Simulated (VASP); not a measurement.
# Shielding tensors and field gradients of RbCl, part 2 of 3

Aim: NMR shielding tensors and field gradients of RbCl. The cell is of the rock-salt type, one of the forms listed for this formula. The start is a cell from a database of measured crystal structures.

VASP 6.6.1, plane waves and PAW; the level of theory is named at each step.

So far. Step 2 (Ground state): The cell has a gap of 5.05 eV on this mesh. Spin-orbit coupling is left out, which can shift or reorder these edges.

The database entry behind the starting cell differs from later determinations by our own check (about 0.5 % short), so it need not match the best structure at ambient conditions.

**3. Shielding tensors**

This step: chemical shifts by linear response (GIPAW), PBE; plane waves and PAW (Rb_sv, Cl) (VASP 6.6.1).

LCHIMAG computes the induced currents by linear response. It needs tightly converged orbitals and a cutoff well above the default; LEFG adds the field gradients at no cost.

INCAR reads:

```
SYSTEM = RbCl
PREC = Accurate
ENCUT = 370
EDIFF = 1E-09
NELM = 100
ISMEAR = 0
SIGMA = 0.01
LREAL = .FALSE.
ALGO = Normal
GGA = PE
NBANDS = 14
LWAVE = .FALSE.
LCHARG = .FALSE.
KPAR = 4
LCHIMAG = .TRUE.
LEFG = .TRUE.
DQ = 0.001
ICHIBARE = 1
LNMR_SYM_RED = .TRUE.
```

POSCAR reads:

```
RbCl
1.0
    0.0000000000      3.2740000000      3.2740000000
    3.2740000000      0.0000000000      3.2740000000
    3.2740000000      3.2740000000      0.0000000000
Rb Cl
1 1
Direct
    0.0000000000      0.0000000000      0.0000000000
    0.5000000000      0.5000000000      0.5000000000
```

KPOINTS reads:

```
Automatic mesh
0
Gamma
6 6 6
0 0 0
```

PAW data sets: Rb_sv and Cl (PBE family, release 64).

Started as:

```bash
mpirun -np 4 vasp_std
```

The program printed:

```text
[... set-up lines as in an earlier step ...]
 entering main loop
       N       E                     dE             d eps       ncg     rms          rms(c)
DAV:   1     0.718988989612E+02    0.71899E+02   -0.57478E+03   448   0.762E+02
DAV:   2    -0.236777689155E+01   -0.74267E+02   -0.67876E+02   642   0.158E+02
DAV:   3    -0.690444325086E+01   -0.45367E+01   -0.45147E+01   570   0.410E+01
DAV:   4    -0.701488606825E+01   -0.11044E+00   -0.11042E+00   654   0.623E+00
DAV:   5    -0.701590796039E+01   -0.10219E-02   -0.10219E-02   576   0.607E-01    0.318E+00
DAV:   6    -0.666371731942E+01    0.35219E+00   -0.53601E-01   532   0.371E+00    0.245E+00
DAV:   7    -0.664245746642E+01    0.21260E-01   -0.13256E-01   574   0.195E+00    0.144E+00
DAV:   8    -0.665644674559E+01   -0.13989E-01   -0.17389E-02   524   0.830E-01    0.161E-01
DAV:   9    -0.665775199661E+01   -0.13053E-02   -0.18304E-03   574   0.234E-01    0.102E-01
DAV:  10    -0.665828937328E+01   -0.53738E-03   -0.45757E-04   460   0.141E-01    0.135E-02
DAV:  11    -0.665830747690E+01   -0.18104E-04   -0.26108E-05   568   0.333E-02    0.849E-03
DAV:  12    -0.665831419981E+01   -0.67229E-05   -0.14080E-05   460   0.232E-02    0.395E-03
DAV:  13    -0.665831407974E+01    0.12007E-06   -0.23856E-07   620   0.336E-03    0.177E-03
DAV:  14    -0.665831407636E+01    0.33779E-08   -0.20000E-07   466   0.283E-03    0.223E-04
DAV:  15    -0.665831406471E+01    0.11652E-07   -0.74987E-09   544   0.617E-04    0.176E-04
DAV:  16    -0.665831405802E+01    0.66862E-08   -0.12044E-09   440   0.240E-04    0.692E-05
DAV:  17    -0.665831406123E+01   -0.32019E-08   -0.25396E-10   344   0.116E-04    0.836E-06
DAV:  18    -0.665831406111E+01    0.11960E-09   -0.27937E-11   248   0.317E-05
ion   1
     0.0000000     0.0000000    -0.0000000    -0.0000000    -0.0000000    -0.0000000
     0.0000512     0.0000000    -0.0000000    -0.0000000    -0.0000000    -0.0000000
     0.0000705     0.0000000    -0.0000000    -0.0000000    -0.0000000    -0.0000000
     0.0000971     0.0000000    -0.0000000    -0.0000000    -0.0000000    -0.0000000
     0.0001337     0.0000000    -0.0000000    -0.0000000    -0.0000000    -0.0000000

     0.0000000     0.0000000    -0.0000000    -0.0000000    -0.0000000    -0.0000000
     0.0000512     0.0000000    -0.0000000    -0.0000000    -0.0000000    -0.0000000
     0.0000705     0.0000000    -0.0000000    -0.0000000    -0.0000000    -0.0000000
     0.0000971     0.0000000    -0.0000000    -0.0000000    -0.0000000    -0.0000000
     0.0001337     0.0000000    -0.0000000    -0.0000000    -0.0000000    -0.0000000

ion   2
     0.0000000    -0.0000000     0.0000000     0.0000000     0.0000000     0.0000000
     0.0000382    -0.0000000     0.0000000     0.0000000     0.0000000     0.0000000
     0.0000526    -0.0000000     0.0000000     0.0000000     0.0000000     0.0000000
     0.0000724    -0.0000000     0.0000000     0.0000000     0.0000000     0.0000000
     0.0000997    -0.0000000     0.0000000     0.0000000     0.0000000     0.0000000

     0.0000000    -0.0000000     0.0000000     0.0000000     0.0000000     0.0000000
     0.0000382    -0.0000000     0.0000000     0.0000000     0.0000000     0.0000000
     0.0000526    -0.0000000     0.0000000     0.0000000     0.0000000     0.0000000
     0.0000724    -0.0000000     0.0000000     0.0000000     0.0000000     0.0000000
     0.0000997    -0.0000000     0.0000000     0.0000000     0.0000000     0.0000000

   1 F= -.66583141E+01 E0= -.66583141E+01  d E =-.237624E-19
DAV:   1    -0.150907803575E+03   -0.15091E+03    0.00000E+00     0   0.000E+00
DAV:   2    -0.150907803575E+03    0.00000E+00    0.00000E+00     0   0.000E+00
BDIR= 1  IDIR= 2  IQ= -1
DAV:   1    -0.301809272263E+03   -0.30181E+03   -0.93782E-03   518   0.672E-01
DAV:   2    -0.301809358970E+03   -0.86707E-04   -0.86708E-04   544   0.182E-01
DAV:   3    -0.301809360581E+03   -0.16110E-05   -0.16110E-05   692   0.179E-02
DAV:   4    -0.301809360587E+03   -0.61195E-08   -0.61201E-08   584   0.119E-03
DAV:   5    -0.301809360587E+03   -0.88676E-10   -0.12447E-09   494   0.113E-04
       N       E                     dE             d eps       ncg     rms
RMM:   1    -0.544470106078E+02   -0.54447E+02   -0.79240E+01   836   0.443E+01
RMM:   2    -0.556400288037E+02   -0.11930E+01   -0.42695E+00   934   0.667E+00
RMM:   3    -0.556969383299E+02   -0.56910E-01   -0.11256E-01   935   0.106E+00
RMM:   4    -0.556995975547E+02   -0.26592E-02   -0.67333E-03   956   0.201E-01
RMM:   5    -0.556996918158E+02   -0.94261E-04   -0.21463E-04   957   0.391E-02
RMM:   6    -0.556996968672E+02   -0.50514E-05   -0.15103E-05   974   0.819E-03
RMM:   7    -0.556996970649E+02   -0.19767E-06   -0.40444E-07   932   0.158E-03
RMM:   8    -0.556996970717E+02   -0.68029E-08   -0.19670E-08   791   0.319E-04
RMM:   9    -0.556996970721E+02   -0.41080E-09   -0.12618E-09   650   0.789E-05
BDIR= 1  IDIR= 2  IQ=  0
DAV:   1    -0.301815612047E+03   -0.30182E+03   -0.57583E-12   242   0.144E-05
DAV:   2    -0.301815612047E+03    0.14211E-10    0.34162E-12   242   0.660E-06
       N       E                     dE             d eps       ncg     rms
RMM:   1    -0.544639659754E+02   -0.54464E+02   -0.79354E+01   836   0.443E+01
RMM:   2    -0.556592970466E+02   -0.11953E+01   -0.42757E+00   932   0.667E+00
RMM:   3    -0.557162239835E+02   -0.56927E-01   -0.11243E-01   916   0.107E+00
RMM:   4    -0.557188759848E+02   -0.26520E-02   -0.66975E-03   932   0.201E-01
RMM:   5    -0.557189699332E+02   -0.93948E-04   -0.21366E-04   927   0.390E-02
RMM:   6    -0.557189749864E+02   -0.50533E-05   -0.15146E-05   919   0.816E-03
RMM:   7    -0.557189751823E+02   -0.19583E-06   -0.39493E-07   878   0.155E-03
RMM:   8    -0.557189751888E+02   -0.65350E-08   -0.19018E-08   731   0.309E-04
RMM:   9    -0.557189751892E+02   -0.39876E-09   -0.12132E-09   588   0.776E-05
BDIR= 1  IDIR= 2  IQ=  1
DAV:   1    -0.301821694001E+03   -0.30182E+03   -0.93851E-03   512   0.672E-01
DAV:   2    -0.301821780755E+03   -0.86754E-04   -0.86754E-04   556   0.183E-01
DAV:   3    -0.301821782353E+03   -0.15975E-05   -0.15975E-05   692   0.180E-02
DAV:   4    -0.301821782359E+03   -0.61542E-08   -0.61108E-08   590   0.120E-03
DAV:   5    -0.301821782359E+03   -0.47692E-10   -0.11860E-09   472   0.114E-04
       N       E                     dE             d eps       ncg     rms
RMM:   1    -0.544803015427E+02   -0.54480E+02   -0.79469E+01   836   0.443E+01
RMM:   2    -0.556779643368E+02   -0.11977E+01   -0.42819E+00   934   0.668E+00
RMM:   3    -0.557349094044E+02   -0.56945E-01   -0.11231E-01   936   0.107E+00
RMM:   4    -0.557375540804E+02   -0.26447E-02   -0.66608E-03   956   0.201E-01
[...]
RMM:   9    -0.576053058254E+02   -0.67708E-09   -0.18101E-09   649   0.108E-04
       N       E                     dE             d eps       ncg     rms
RLQ:   1    -0.632535932275E-01   -0.63254E-01   -0.87101E-02   693   0.204E+00
RLQ:   2    -0.645867317283E-01   -0.13331E-02   -0.33729E-03   890   0.229E-01
RLQ:   3    -0.646294559506E-01   -0.42724E-04   -0.67727E-05   866   0.329E-02
RLQ:   4    -0.646316223240E-01   -0.21664E-05   -0.63925E-06   901   0.725E-03
RLQ:   5    -0.646317217523E-01   -0.99428E-07   -0.12740E-07   791   0.123E-03
RLQ:   6    -0.646317256456E-01   -0.38933E-08   -0.15996E-08   732   0.278E-04
RLQ:   7    -0.646317258148E-01   -0.16925E-09   -0.16922E-10   537   0.574E-05
BDIR= 3  IDIR= 1  IQ= -1
DAV:   1    -0.301820232784E+03   -0.30182E+03   -0.88314E-03   530   0.674E-01
DAV:   2    -0.301820327030E+03   -0.94246E-04   -0.94246E-04   556   0.186E-01
DAV:   3    -0.301820329003E+03   -0.19724E-05   -0.19725E-05   704   0.198E-02
DAV:   4    -0.301820329010E+03   -0.71079E-08   -0.71011E-08   596   0.132E-03
DAV:   5    -0.301820329010E+03   -0.19503E-09   -0.13646E-09   506   0.126E-04
       N       E                     dE             d eps       ncg     rms
RMM:   1    -0.538416713436E+02   -0.53842E+02   -0.79445E+01   845   0.445E+01
RMM:   2    -0.550510536345E+02   -0.12094E+01   -0.42368E+00   938   0.687E+00
RMM:   3    -0.551137572804E+02   -0.62704E-01   -0.13838E-01   950   0.123E+00
RMM:   4    -0.551172221573E+02   -0.34649E-02   -0.10004E-02   962   0.251E-01
RMM:   5    -0.551174100828E+02   -0.18793E-03   -0.30368E-04   980   0.530E-02
RMM:   6    -0.551174182417E+02   -0.81589E-05   -0.36396E-05   980   0.123E-02
RMM:   7    -0.551174185947E+02   -0.35301E-06   -0.47530E-07   949   0.211E-03
RMM:   8    -0.551174186073E+02   -0.12671E-07   -0.36398E-08   840   0.451E-04
RMM:   9    -0.551174186080E+02   -0.69347E-09   -0.19098E-09   683   0.112E-04
BDIR= 3  IDIR= 1  IQ=  0
DAV:   1    -0.301815612047E+03   -0.30182E+03   -0.56445E-12   242   0.144E-05
DAV:   2    -0.301815612047E+03    0.44167E-10    0.22099E-12   242   0.660E-06
       N       E                     dE             d eps       ncg     rms
RMM:   1    -0.538462006282E+02   -0.53846E+02   -0.79502E+01   845   0.446E+01
RMM:   2    -0.550574006074E+02   -0.12112E+01   -0.42442E+00   938   0.688E+00
RMM:   3    -0.551203061212E+02   -0.62906E-01   -0.13883E-01   925   0.123E+00
RMM:   4    -0.551237849587E+02   -0.34788E-02   -0.10047E-02   946   0.251E-01
RMM:   5    -0.551239739332E+02   -0.18897E-03   -0.30457E-04   949   0.531E-02
RMM:   6    -0.551239821415E+02   -0.82083E-05   -0.36660E-05   946   0.123E-02
RMM:   7    -0.551239824972E+02   -0.35566E-06   -0.47879E-07   912   0.211E-03
RMM:   8    -0.551239825099E+02   -0.12693E-07   -0.36512E-08   799   0.445E-04
RMM:   9    -0.551239825105E+02   -0.66350E-09   -0.17872E-09   639   0.108E-04
BDIR= 3  IDIR= 1  IQ=  1
DAV:   1    -0.301810913722E+03   -0.30181E+03   -0.88266E-03   536   0.674E-01
DAV:   2    -0.301811007973E+03   -0.94251E-04   -0.94251E-04   544   0.186E-01
DAV:   3    -0.301811009958E+03   -0.19855E-05   -0.19855E-05   704   0.198E-02
DAV:   4    -0.301811009966E+03   -0.70540E-08   -0.70645E-08   596   0.131E-03
DAV:   5    -0.301811009966E+03   -0.12369E-09   -0.13910E-09   514   0.126E-04
       N       E                     dE             d eps       ncg     rms
RMM:   1    -0.538499366491E+02   -0.53850E+02   -0.79556E+01   845   0.446E+01
RMM:   2    -0.550628868886E+02   -0.12130E+01   -0.42512E+00   937   0.688E+00
RMM:   3    -0.551259868631E+02   -0.63100E-01   -0.13927E-01   949   0.123E+00
RMM:   4    -0.551294788445E+02   -0.34920E-02   -0.10086E-02   962   0.251E-01
RMM:   5    -0.551296687769E+02   -0.18993E-03   -0.30545E-04   979   0.532E-02
RMM:   6    -0.551296770358E+02   -0.82589E-05   -0.36918E-05   981   0.123E-02
RMM:   7    -0.551296773947E+02   -0.35886E-06   -0.48450E-07   950   0.213E-03
RMM:   8    -0.551296774076E+02   -0.12904E-07   -0.37297E-08   842   0.453E-04
RMM:   9    -0.551296774083E+02   -0.70424E-09   -0.19319E-09   684   0.112E-04
BDIR= 3  IDIR= 2  IQ= -1
DAV:   1    -0.301809272262E+03   -0.30181E+03   -0.93782E-03   518   0.672E-01
DAV:   2    -0.301809358970E+03   -0.86708E-04   -0.86708E-04   544   0.182E-01
DAV:   3    -0.301809360581E+03   -0.16110E-05   -0.16110E-05   692   0.179E-02
DAV:   4    -0.301809360587E+03   -0.61459E-08   -0.61200E-08   584   0.119E-03
DAV:   5    -0.301809360587E+03   -0.10482E-09   -0.12433E-09   494   0.113E-04
       N       E                     dE             d eps       ncg     rms
RMM:   1    -0.561466428037E+02   -0.56147E+02   -0.88082E+01   823   0.447E+01
RMM:   2    -0.575631216843E+02   -0.14165E+01   -0.51663E+00   918   0.726E+00
RMM:   3    -0.576306108409E+02   -0.67489E-01   -0.13328E-01   932   0.121E+00
RMM:   4    -0.576342193462E+02   -0.36085E-02   -0.10777E-02   948   0.255E-01
RMM:   5    -0.576343979438E+02   -0.17860E-03   -0.29375E-04   964   0.544E-02
RMM:   6    -0.576344063417E+02   -0.83979E-05   -0.36828E-05   968   0.126E-02
RMM:   7    -0.576344066992E+02   -0.35751E-06   -0.49655E-07   917   0.216E-03
RMM:   8    -0.576344067127E+02   -0.13560E-07   -0.39218E-08   822   0.468E-04
RMM:   9    -0.576344067134E+02   -0.67884E-09   -0.18175E-09   656   0.109E-04
BDIR= 3  IDIR= 2  IQ=  0
DAV:   1    -0.301815612047E+03   -0.30182E+03   -0.59231E-12   242   0.144E-05
DAV:   2    -0.301815612047E+03   -0.20293E-10    0.28889E-12   242   0.660E-06
       N       E                     dE             d eps       ncg     rms
RMM:   1    -0.561346823535E+02   -0.56135E+02   -0.87956E+01   822   0.447E+01
RMM:   2    -0.575475281222E+02   -0.14128E+01   -0.51527E+00   918   0.726E+00
RMM:   3    -0.576147301716E+02   -0.67202E-01   -0.13289E-01   904   0.120E+00
RMM:   4    -0.576183230655E+02   -0.35929E-02   -0.10736E-02   929   0.255E-01
RMM:   5    -0.576185004116E+02   -0.17735E-03   -0.29262E-04   930   0.543E-02
RMM:   6    -0.576185087424E+02   -0.83308E-05   -0.36487E-05   929   0.125E-02
RMM:   7    -0.576185090959E+02   -0.35352E-06   -0.48991E-07   878   0.215E-03
RMM:   8    -0.576185091092E+02   -0.13322E-07   -0.38435E-08   780   0.462E-04
RMM:   9    -0.576185091099E+02   -0.66336E-09   -0.17856E-09   616   0.107E-04
BDIR= 3  IDIR= 2  IQ=  1
DAV:   1    -0.301821694001E+03   -0.30182E+03   -0.93851E-03   512   0.672E-01
DAV:   2    -0.301821780755E+03   -0.86754E-04   -0.86754E-04   556   0.183E-01
DAV:   3    -0.301821782353E+03   -0.15975E-05   -0.15975E-05   692   0.180E-02
DAV:   4    -0.301821782359E+03   -0.62043E-08   -0.61107E-08   590   0.120E-03
DAV:   5    -0.301821782359E+03   -0.62244E-10   -0.11873E-09   472   0.114E-04
       N       E                     dE             d eps       ncg     rms
RMM:   1    -0.561217976356E+02   -0.56122E+02   -0.87829E+01   823   0.447E+01
RMM:   2    -0.575310137888E+02   -0.14092E+01   -0.51390E+00   920   0.725E+00
RMM:   3    -0.575979295532E+02   -0.66916E-01   -0.13251E-01   933   0.120E+00
RMM:   4    -0.576015071469E+02   -0.35776E-02   -0.10695E-02   949   0.254E-01
RMM:   5    -0.576016832656E+02   -0.17612E-03   -0.29153E-04   965   0.541E-02
RMM:   6    -0.576016915313E+02   -0.82658E-05   -0.36152E-05   966   0.125E-02
RMM:   7    -0.576016918815E+02   -0.35019E-06   -0.48583E-07   916   0.215E-03
RMM:   8    -0.576016918948E+02   -0.13245E-07   -0.38279E-08   822   0.466E-04
RMM:   9    -0.576016918954E+02   -0.65982E-09   -0.17714E-09   653   0.108E-04
       N       E                     dE             d eps       ncg     rms
RLQ:   1    -0.655255057083E-01   -0.65526E-01   -0.90865E-02   626   0.193E+00
RLQ:   2    -0.666770544151E-01   -0.11515E-02   -0.30928E-03   784   0.199E-01
RLQ:   3    -0.667098782916E-01   -0.32824E-04   -0.57249E-05   760   0.292E-02
RLQ:   4    -0.667119569434E-01   -0.20787E-05   -0.69209E-06   804   0.664E-03
RLQ:   5    -0.667120492828E-01   -0.92339E-07   -0.10893E-07   672   0.106E-03
RLQ:   6    -0.667120526221E-01   -0.33392E-08   -0.13988E-08   615   0.243E-04
RLQ:   7    -0.667120527727E-01   -0.15065E-09   -0.17388E-10   445   0.524E-05
```

The job ended after 57 s (4 MPI ranks of Intel Xeon Platinum 8559C (Emerald Rapids), shared host; peak memory 0.76 GiB).

OUTCAR, selected parts (step 3):

```text
The static configuration has the point symmetry O_h .

 Found     16 irreducible k-points:

   k-points           NKPTS =     16   k-points in BZ     NKDIM =     16   number of bands    NBANDS=     14

   ENCUT  =  370.0 eV  27.19 Ry    5.21 a.u.   7.26  7.26  7.26*2*pi/ulx,y,z

   NELECT =      16.0000    total number of electrons

  Total        0.5166670      0.5166670      0.5166670      0.0000000      0.0000000      0.0000000
  in kB       11.7938413     11.7938413     11.7938413      0.0000000      0.0000000      0.0000000
  external PRESSURE =      11.7938413 kB  Pullay stress =       0.0000000 kB

  energy-cutoff  :      370.00
  volume of cell :       70.19
      direct lattice vectors                 reciprocal lattice vectors
     0.000000000  3.274000000  3.274000000    -0.152718387  0.152718387  0.152718387
     3.274000000  0.000000000  3.274000000     0.152718387 -0.152718387  0.152718387
     3.274000000  3.274000000  0.000000000     0.152718387  0.152718387 -0.152718387

 POSITION                                       TOTAL-FORCE (eV/Angst)
 -----------------------------------------------------------------------------------
      0.00000      0.00000      0.00000         0.000000     -0.000000      0.000000
      3.27400      3.27400      3.27400        -0.000000      0.000000     -0.000000
 -----------------------------------------------------------------------------------
    total drift:                                0.000000      0.000000      0.000000

 Electric field gradients after diagonalization (V/A^2)
 (convention: |V_zz| > |V_xx| > |V_yy|)
----------------------------------------------------------------------
 ion       V_xx      V_yy      V_zz     asymmetry (V_yy - V_xx)/ V_zz
----------------------------------------------------------------------
   1       0.000     0.000    -0.000       0.000
   2       0.000     0.000    -0.001       0.000
----------------------------------------------------------------------

  ORBITAL MAGNETIC SUSCEPTIBILITY, excluding core contribution
 -------------------------------------------------------------
  Approximate magnetic susceptibility, pGv (10^-6 cm^3/mole)
     1        -46.109553         -0.000000          0.000000
     2          0.000000        -46.109553          0.000000
     3          0.000000         -0.000000        -46.109553
 -------------------------------------------------------------
  Approximate magnetic susceptibility, vGv (10^-6 cm^3/mole)
     1        -39.819831         -0.000000          0.000000
     2          0.000000        -39.819831          0.000000
     3          0.000000          0.000000        -39.819831

  CSA tensor (J. Mason, Solid State Nucl. Magn. Reson. 2, 285 (1993))
  for chemical shielding  (including the isotropic core contribution)

  BDIR labels direction of applied magnetic field (i.e. B0)
  For BDIR==1, B0 along x-axis, etc.
  Induced field listed along cartesian directions for each BDIR
 ------------------------------------------------------------------------------------------
                 EXCLUDING G=0 CONTRIBUTION              INCLUDING G=0 CONTRIBUTION
 ------------------------------------------------------------------------------------------
  ion  BDIR            X           Y           Z                X           Y           Z
          (   iso_shield        span        skew ) (   iso_shield        span        skew )
 ------------------------------------------------------------------------------------------
    1     1    3045.1214     -0.0000      0.0000        3055.4886     -0.0000      0.0000
          2      -0.0000   3045.1214      0.0000          -0.0000   3055.4886      0.0000
          3       0.0000      0.0000   3045.1214           0.0000      0.0000   3055.4886
          (    3045.1214      0.0000      0.0000 ) (    3055.4886      0.0000      0.0000 )

    2     1     861.6473     -0.0000      0.0000         872.0145     -0.0000      0.0000
          2       0.0000    861.6473     -0.0000          -0.0000    872.0145     -0.0000
          3       0.0000     -0.0000    861.6473           0.0000     -0.0000    872.0145
          (     861.6473      0.0000      0.0000 ) (     872.0145      0.0000      0.0000 )
 ------------------------------------------------------------------------------------------

[... 4 parts as in an earlier step ...]

[... 2 further parts left out ...]
```

Numbers from this step:

```yaml
fermi_energy: -1.760 eV
pressure: 1.179 GPa
```

Valence and core; the G = 0 term is that of a spherical sample. NMR shielding, by row:

| atom | isotropic shielding (ppm) | span (ppm) | skew | isotropic shielding without the G = 0 term (ppm) |
| --- | --- | --- | --- | --- |
| Rb1 | 3055 | 0 | - | 3045 |
| Cl2 | 872 | 0 | - | 861.6 |

Electric field gradients, by row:

| atom | Vxx (V/Å²) | Vyy (V/Å²) | Vzz (V/Å²) | asymmetry |
| --- | --- | --- | --- | --- |
| Rb1 | 0 | 0 | 0 | - |
| Cl2 | 0 | 0 | -0.001 | - |

(Continued in part 3 of 3.)

[Lines on the potential files, build, host, timing and source positions are cut from VASP's logs without a mark.]

[Logs are printed without paths, hosts, clocks, repeated set-up lines and the standing remarks that a program may print on its own settings, such as how far it seeks lower states.]

[Hosts, paths, dates, database ids (printed as entryN), source tags and the programs' standing remarks are cut or masked in the printed files.]
